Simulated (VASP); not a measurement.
# GaAsO4 (P3_121) in VASP: electric field gradients with r2SCAN

Aim: the electric field gradients of GaAsO4 with r2SCAN.

Program: VASP 6.6.1. These are calculated values, not measurements. Logs are shortened: lines on timing, memory, paths and dates and some standing lists are left out, and cuts for length are marked.

## 1. The cell of the first run

The structure is trigonal, space group P3_121 (No. 152). Conventional cell: a = 5.051 Å, b = 5.051 Å, c = 11.421 Å, α = 90.00°, β = 90.00°, γ = 120.00°. Within 2.5 Å of Ga (site symmetry 2) lie 4 O at 1.85 to 1.86 Å. Within 2.3 Å of As (site symmetry 2) lie 4 O at 1.70 to 1.71 Å. O (site symmetry 1) has 1 As at 1.71 Å and 1 Ga at 1.85 Å within 2.3 Å. O (site symmetry 1) has 1 As at 1.70 Å and 1 Ga at 1.86 Å within 2.3 Å.

## 2. Electric field gradients, r2SCAN

File POSCAR:

```
GaAsO4
1.0
    5.0510000000      0.0000000000      0.0000000000
   -2.5255000000      4.3742943145      0.0000000000
    0.0000000000      0.0000000000     11.4210000000
Ga As O
3 3 12
Direct
    0.4495870229      0.0000000000      0.3333333333
    0.0000000000      0.4495870229      0.6666666667
    0.5504129771      0.5504129771      0.0000000000
    0.4488764456      0.0000000000      0.8333333333
    0.0000000000      0.4488764456      0.1666666667
    0.5511235544      0.5511235544      0.5000000000
    0.3944930384      0.3184496250      0.3813602318
    0.6815503750      0.0760434134      0.7146935652
    0.9239565866      0.6055069616      0.0480268985
    0.3184496250      0.3944930384      0.6186397682
    0.0760434134      0.6815503750      0.2853064348
    0.6055069616      0.9239565866      0.9519731015
    0.3948023054      0.2961256824      0.8705284455
    0.7038743176      0.0986766230      0.2038617788
    0.9013233770      0.6051976946      0.5371951121
    0.2961256824      0.3948023054      0.1294715545
    0.0986766230      0.7038743176      0.7961382212
    0.6051976946      0.9013233770      0.4628048879
```

File INCAR.step1:

```
SYSTEM = GaAsO4
PREC     = Accurate       ! precision mode
ENCUT    = 520            ! plane-wave cutoff, eV
ISMEAR   = -1             ! smearing method
SIGMA    = 0.02           ! smearing width, eV
LREAL    = Auto         
LASPH    = .TRUE.         ! aspherical terms in the spheres
NELM     = 100            ! most SCF steps
NBANDS   = 78             ! bands
GGA      = PE             ! functional
ALGO     = Normal         ! electronic algorithm
EDIFF    = 1E-4           ! SCF threshold, eV
LWAVE    = .TRUE.         ! write WAVECAR
LCHARG   = .FALSE.        ! write CHGCAR
```

File INCAR.step2:

```
SYSTEM = GaAsO4
PREC     = Accurate       ! precision mode
ENCUT    = 520            ! plane-wave cutoff, eV
EDIFF    = 1E-8           ! SCF threshold, eV
ISMEAR   = -1             ! smearing method
SIGMA    = 0.02           ! smearing width, eV
LREAL    = Auto         
LASPH    = .TRUE.         ! aspherical terms in the spheres
NELM     = 100            ! most SCF steps
ALGO     = Normal         ! electronic algorithm
ISIF     = 2              ! what is computed and relaxed
LWAVE    = .FALSE.        ! write WAVECAR
LCHARG   = .FALSE.        ! write CHGCAR
METAGGA  = R2SCAN         ! meta-GGA
LMIXTAU  = .TRUE.       
LEFG     = .TRUE.       
NBANDS   = 78             ! bands
ISTART   = 1
```

File KPOINTS:

```
regular mesh
0
G
  5 5 2
  0 0 0
```

Potentials or basis: VASP PAW PBE potentials, release 64 (Ga_d, As, O).

The run is started by

```
cat potpaw_PBE.64/Ga_d/POTCAR potpaw_PBE.64/As/POTCAR potpaw_PBE.64/O/POTCAR > POTCAR
cp INCAR.step1 INCAR
mpirun -np 1 vasp_std > vasp.out
cp INCAR.step2 INCAR
mpirun -np 1 vasp_std > vasp.out
```

OUTCAR:

```text
SYSTEM = GaAsO4
   PREC = Accurate
   ENCUT = 520
   EDIFF = 1E-8
   ISMEAR = -1
   LREAL = Auto
   LASPH = .TRUE.
   NELM = 100
   ISIF = 2
   METAGGA = R2SCAN
   ISTART = 1

 ion  position               nearest neighbor table
   1  0.450  0.000  0.333-  11 1.85   7 1.85  14 1.86  18 1.86
   2  0.000  0.450  0.667-   8 1.85  10 1.85  17 1.86  15 1.86
   3  0.550  0.550  0.000-  12 1.85   9 1.85  13 1.86  16 1.86
   4  0.449  0.000  0.833-  17 1.70  13 1.70   8 1.71  12 1.71
   5  0.000  0.449  0.167-  14 1.70  16 1.70  11 1.71   9 1.71
   6  0.551  0.551  0.500-  18 1.70  15 1.70   7 1.71  10 1.71
   7  0.394  0.318  0.381-   6 1.71   1 1.85
   8  0.682  0.076  0.715-   4 1.71   2 1.85
   9  0.924  0.606  0.048-   5 1.71   3 1.85
  10  0.318  0.394  0.619-   6 1.71   2 1.85
  11  0.076  0.682  0.285-   5 1.71   1 1.85
  12  0.606  0.924  0.952-   4 1.71   3 1.85
  13  0.395  0.296  0.871-   4 1.70   3 1.86
  14  0.704  0.099  0.204-   5 1.70   1 1.86
  15  0.901  0.605  0.537-   6 1.70   2 1.86
  16  0.296  0.395  0.129-   5 1.70   3 1.86
  17  0.099  0.704  0.796-   4 1.70   2 1.86
  18  0.605  0.901  0.463-   6 1.70   1 1.86

  LATTYP: Found a hexagonal cell.
 ALAT       =     5.0510000000
 C/A-ratio  =     2.2611364086

  Lattice vectors:

 A1 = (   5.0510000000,   0.0000000000,   0.0000000000)
 A2 = (  -2.5255000000,   4.3742943145,   0.0000000000)
 A3 = (   0.0000000000,   0.0000000000,  11.4210000000)

Analysis of symmetry for initial positions (statically):
=====================================================================
 Subroutine PRICEL returns:
 Original cell was already a primitive cell.

 Routine SETGRP: Setting up the symmetry group for a
 hexagonal supercell.

 Subroutine GETGRP returns: Found  6 space group operations
 (whereof  2 operations were pure point group operations)
 out of a pool of 24 trial point group operations.

The static configuration has the point symmetry C_2 .
 The point group associated with its full space group is D_3 .

Analysis of symmetry for dynamics (positions and initial velocities):
=====================================================================
 Subroutine PRICEL returns:
 Original cell was already a primitive cell.

 Routine SETGRP: Setting up the symmetry group for a
 hexagonal supercell.

 Subroutine GETGRP returns: Found  6 space group operations
 (whereof  2 operations were pure point group operations)
 out of a pool of 24 trial point group operations.

The dynamic configuration has the point symmetry C_2 .
 The point group associated with its full space group is D_3 .

 Subroutine INISYM returns: Found  6 space group operations
 (whereof  2 operations are pure point group operations),
 and found     1 'primitive' translations

----------------------------------------------------------------------------------------

                                     Primitive cell

  volume of cell :     252.3420

  direct lattice vectors                    reciprocal lattice vectors
     5.051000000  0.000000000  0.000000000     0.197980598  0.114304151  0.000000000
    -2.525500000  4.374294315  0.000000000     0.000000000  0.228608303  0.000000000
     0.000000000  0.000000000 11.421000000     0.000000000  0.000000000  0.087558007

  length of vectors
     5.051000000  5.051000000 11.421000000     0.228608303  0.228608303  0.087558007

  position of ions in fractional coordinates (direct lattice)
     0.449587023  0.000000000  0.333333333
     0.000000000  0.449587023  0.666666667
     0.550412977  0.550412977  0.000000000
     0.448876446  0.000000000  0.833333333
     0.000000000  0.448876446  0.166666667
     0.551123554  0.551123554  0.500000000
[... 10 lines left out ...]
     0.098676623  0.703874318  0.796138221
     0.605197695  0.901323377  0.462804888

  ion indices of the primitive-cell ions
[... 79 lines left out ...]
   NSW    =      0    number of steps for IOM
   IBRION =     -1    ionic relax: 0-MD 1-quasi-New 2-CG
   NFREE  =      0    steps in history (QN), initial steepest desc. (CG)
   ISIF   =      2    stress and relaxation
   ISYM   =      2    0-nonsym 1-usesym 2-fastsym
   POTIM  = 0.5000    time-step for ionic-motion
   TEBEG  =    0.0;   TEEND  =   0.0 temperature during run
   PSTRESS=    0.0 pullay stress
   NELECT =     126.0000    total number of electrons
   NUPDOWN=      -1.0000    fix difference up-down
   EMIN   =  10.00;   EMAX   =-10.00  energy-range for DOS
   EFERMI =   0.00;   METHOD = LEGACY
   ISMEAR =    -1;   SIGMA  =   0.02  broadening in eV -4-tet -1-fermi 0-gaus
   EFERMI_NEDOS =   21; number of points for ismear=-14 and -15
   IALGO  =     38    algorithm
   IMIX   =      4    mixing-type and parameters
     AMIX     =   0.40;   BMIX     =  1.00
     AMIX_MAG =   1.60;   BMIX_MAG =  1.00
  volume/ion in A,a.u.               =      14.02        94.60
  Fermi-wavevector in a.u.,A,eV,Ry     =   1.298779  2.454336 22.950665  1.686826
  Thomas-Fermi vector in A             =   2.430085
   LORBIT       =      0    0 simple, 1 ext, 2 COOP (PROOUT), +10 PAW based schemes
   METAGGA = R2SCAN    functional components
   LHFCALC =     F    Hartree Fock is set to
   AEXX    =    0.0000 exact exchange contribution
   IVDW    =     0    specifies the selected vdW correction
   LEPSILON=     F    determine dielectric tensor
   LRPA    =     F    only Hartree local field effects (RPA)
 non-spin polarized calculation
  energy-cutoff  :      520.00
  volume of cell :      252.34
 maximum number of plane-waves:      6846
 NGX is ok and might be reduce to    40
   NGX = 19   NGY = 19   NGZ = 43

 number of electron     125.9999971 magnetization

 Free energy of the ion-electron system (eV)
  ---------------------------------------------------
  ext. energy  EPLUGINS =         0.00000000
  ---------------------------------------------------
  free energy    TOTEN  =      -179.54582220 eV

  energy without entropy =     -179.54582220  energy(sigma->0) =     -179.54582220

 E-fermi :   0.1707     XC(G=0):  -9.9987

 val. band max:       -0.3230262903   @ k =   0.4000   0.2000   0.0000
 cond. band min:       3.4846942972   @ k =   0.0000   0.0000   0.0000
 fundamental gap:      3.8077205876
 Fermi energy:         0.1707144052

 k-point     1 :       0.0000    0.0000    0.0000
  band No.  band energies     occupation
      1     -20.4948      2.00000
      2     -20.2628      2.00000
      3     -20.2628      2.00000
      4     -18.5291      2.00000
      5     -18.5291      2.00000
      6     -18.3230      2.00000
[... 769 lines left out ...]
     74       9.3704      0.00000
     75       9.4442      0.00000
 [bands above 75 left out]

------------------------ aborting loop because EDIFF is reached ----------------------------------------

  FORCE on cell =-STRESS in cart. coord.  units (eV):
  Direction    XX          YY          ZZ          XY          YZ          ZX
  --------------------------------------------------------------------------------------
  -------------------------------------------------------------------------------------
  Total       -5.2451014     -5.2451014     -4.1870266      0.0000000      0.0000000      0.0000000
  in kB      -33.3023568    -33.3023568    -26.5843964      0.0000000      0.0000000      0.0000000
  external PRESSURE =     -31.0630367 kB  Pullay stress =       0.0000000 kB

 VOLUME and BASIS-vectors are now :
 -----------------------------------------------------------------------------
  energy-cutoff  :      520.00
  volume of cell :      252.34
      direct lattice vectors                 reciprocal lattice vectors
     5.051000000  0.000000000  0.000000000     0.197980598  0.114304151  0.000000000
    -2.525500000  4.374294315  0.000000000     0.000000000  0.228608303  0.000000000
     0.000000000  0.000000000 11.421000000     0.000000000  0.000000000  0.087558007

 POSITION                                       TOTAL-FORCE (eV/Angst)
 -----------------------------------------------------------------------------------
      2.27086      0.00000      3.80700        -0.027176     -0.000000     -0.000000
     -1.13543      1.96663      7.61400         0.013588     -0.023535     -0.000000
      1.39007      2.40767      0.00000         0.013588      0.023535     -0.000000
      2.26727      0.00000      9.51750        -0.056801     -0.000000     -0.000000
     -1.13364      1.96352      1.90350         0.028400     -0.049191     -0.000000
      1.39186      2.41078      5.71050         0.028400      0.049191     -0.000000
[... 10 lines left out ...]
     -1.27922      3.07895      9.09269         0.284554      0.141196     -0.100973
      0.78056      3.94265      5.28569        -0.019998     -0.317029     -0.100973
 -----------------------------------------------------------------------------------
    total drift:                                0.000286      0.000495      0.000002

  FREE ENERGIE OF THE ION-ELECTRON SYSTEM (eV)
  ---------------------------------------------------
  free  energy   TOTEN  =      -179.5458222001 eV

  energy  without entropy=     -179.5458222001  energy(sigma->0) =     -179.54582220

 Electric field gradients (V/A^2)
---------------------------------------------------------------------
 ion       V_xx      V_yy      V_zz      V_xy      V_xz      V_yz
---------------------------------------------------------------------
   1      14.616    -2.038   -12.578    -0.004    -0.000    -6.162
   2       2.129    10.449   -12.578    -7.213     5.337     3.081
   3       2.129    10.449   -12.578     7.205    -5.337     3.081
   4       7.014    -3.646    -3.368     0.000     0.000    -4.956
   5      -0.981     4.349    -3.368    -4.616     4.292     2.478
   6      -0.981     4.349    -3.368     4.616    -4.292     2.478
[... 10 lines left out ...]
  17     -13.926    40.347   -26.422    92.453    17.285    78.301
  18     -53.288    79.709   -26.421   -69.727    59.168   -54.120
---------------------------------------------------------------------

 Electric field gradients after diagonalization (V/A^2)
 (convention: |V_zz| > |V_xx| > |V_yy|)
----------------------------------------------------------------------
 ion       V_xx      V_yy      V_zz     asymmetry (V_yy - V_xx)/ V_zz
----------------------------------------------------------------------
   1      14.616     0.801   -15.416       0.896
   2      14.616     0.801   -15.416       0.896
   3      14.609     0.806   -15.415       0.895
   4       7.014     1.451    -8.465       0.657
   5       7.014     1.451    -8.465       0.657
   6       7.014     1.451    -8.465       0.657
[... 10 lines left out ...]
  17    -103.972   -38.179   142.151       0.463
  18    -103.972   -38.178   142.150       0.463
----------------------------------------------------------------------

           NMR quadrupolar parameters

 Cq : quadrupolar parameter    Cq=e*Q*V_zz/h
 eta: asymmetry parameters     (V_yy - V_xx)/ V_zz
 Q  : nuclear electric quadrupole moment in mb (millibarn)
----------------------------------------------------------------------
 ion       Cq(MHz)       eta       Q (mb)
----------------------------------------------------------------------
   1      -0.037       0.896       1.000
   2      -0.037       0.896       1.000
   3      -0.037       0.895       1.000
   4      -0.020       0.657       1.000
   5      -0.020       0.657       1.000
   6      -0.020       0.657       1.000
[... 10 lines left out ...]
  17       0.344       0.463       1.000
  18       0.344       0.463       1.000
----------------------------------------------------------------------
```

Wall time 17 min (1 thread of Intel Xeon Platinum 8559C (Emerald Rapids), shared host); peak memory 0.45 GiB.

What came out:

```yaml
Free_energy: -179.5458 eV
Pressure: -3.1 GPa
Largest_force: 0.352 eV/Å
Band_gap_on_the_k_mesh: 3.81 eV (least direct gap 3.87 eV)
Largest_electric_field_gradient_by_atom: Ga -15.4; As -8.5; O +141.1, +142.2 (each value once) V/Å²
```

Forces on the atoms (eV/Å):
```
Ga  -0.027  0.000  0.000
Ga   0.014 -0.024  0.000
Ga   0.014  0.024  0.000
As  -0.057  0.000  0.000
As   0.028 -0.049  0.000
As   0.028  0.049  0.000
O    0.205  0.088  0.272
O   -0.178  0.134  0.272
O   -0.027 -0.221  0.272
O   -0.027  0.221 -0.272
O    0.205 -0.088 -0.272
O   -0.178 -0.134 -0.272
O    0.285 -0.141  0.101
O   -0.020  0.317  0.101
O   -0.265 -0.176  0.101
O   -0.265  0.176 -0.101
O    0.285  0.141 -0.101
O   -0.020 -0.317 -0.101
```

Levels at points of the mesh, in eV from the valence-band top:
| k point | band 59 | band 60 | band 61 | band 62 | band 63 | band 64 | band 65 | band 66 | band 67 | band 68 |
| --- | --- | --- | --- | --- | --- | --- | --- | --- | --- | --- |
| (0.00, 0.00, 0.00) | -0.45 | -0.40 | -0.16 | -0.06 | -0.06 | 3.81 | 5.66 | 5.66 | 7.94 | 7.94 |
| (0.00, 0.00, 0.50) | -0.45 | -0.18 | -0.14 | -0.14 | -0.11 | 4.44 | 4.44 | 6.50 | 7.37 | 8.54 |

Electric field gradients, principal values (V/Å²):
```csv
atom,least,middle,greatest (by size)
1 Ga,0.801,14.616,-15.416
2 Ga,0.801,14.616,-15.416
3 Ga,0.806,14.609,-15.415
4 As,1.451,7.014,-8.465
5 As,1.451,7.014,-8.465
6 As,1.451,7.014,-8.465
7 O,-32.398,-108.734,141.132
8 O,-32.398,-108.734,141.132
9 O,-32.398,-108.734,141.132
10 O,-32.398,-108.734,141.132
11 O,-32.398,-108.734,141.132
12 O,-32.398,-108.734,141.132
13 O,-38.178,-103.972,142.150
14 O,-38.179,-103.972,142.151
15 O,-38.178,-103.972,142.150
16 O,-38.178,-103.972,142.150
17 O,-38.179,-103.972,142.151
18 O,-38.178,-103.972,142.150
```

Caveat: the cell stands under tension; without QUAD_EFG the Cq values of the log hold for a quadrupole moment of 1 mb, not for the nuclei; the PAW data sets were made with another functional, which shifts forces and pressure a little. A k mesh can miss the band edges.
